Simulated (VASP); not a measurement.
Set up this calculation in VASP 6.6.1, as the native input.

| Item | Value |
| --- | --- |
| Task | single point |
| Functional | PBEsol |
| Potentials or basis | VASP PAW PBE potentials, release 64 (K_sv, Lu, O) |
| Cutoff | 520 eV |
| k mesh | 8 × 8 × 8 |
| Occupations | fermi-dirac, width 0.02 eV |
| Spin | no spin polarisation |
| Dipole correction | no |
| Further INCAR settings | ALGO = Normal; EDIFF = 1e-06; NBANDS = 31 |

The structure of KLuO2 lies in POSCAR:

```
KLuO2
1.0
    1.6786932304      0.9691939885      6.1364221721
   -1.6786932304      0.9691939885      6.1364221721
    0.0000000000     -1.9383879769      6.1364221721
K Lu O
1 1 2
Direct
    0.0000000000      0.0000000000      0.0000000000
    0.5000000000      0.5000000000      0.5000000000
    0.2283849822      0.2283849822      0.2283849822
    0.7716150178      0.7716150178      0.7716150178
```

One way to write it, as run:

INCAR

```
SYSTEM = KLuO2
PREC = Accurate
ENCUT = 520
EDIFF = 1E-6
ISMEAR = -1
SIGMA = 0.02
LREAL = .False.
LASPH = .True.
NELM = 80
ALGO = Normal
ISIF = 2
LWAVE = .False.
LCHARG = .False.
GGA = PS
NBANDS = 31
```

KPOINTS

```
Automatic mesh
0
Gamma
  8 8 8
  0 0 0
```

Potentials or basis: VASP PAW PBE potentials, release 64 (K_sv, Lu, O).

Command:

```bash
$ cat potpaw_PBE.64/K_sv/POTCAR potpaw_PBE.64/Lu/POTCAR potpaw_PBE.64/O/POTCAR > POTCAR
$ mpirun -np 1 vasp_std > vasp.out
```

It gave:

```json
{
  "Pressure": "0.7 GPa",
  "Largest force": "0.054 eV/Å",
  "Band gap on the k mesh": "3.63 eV, indirect (least direct gap 3.67 eV)"
}
```

Caveat: the PAW data sets were made with another functional, which shifts forces and pressure a little; spin-orbit coupling is left out, which moves the levels of the heavy elements.

Wall time 2.9 min on 1 thread of Intel(R) Xeon(R) 6975P-C (Granite Rapids) (shared host), peak memory 0.41 GiB.
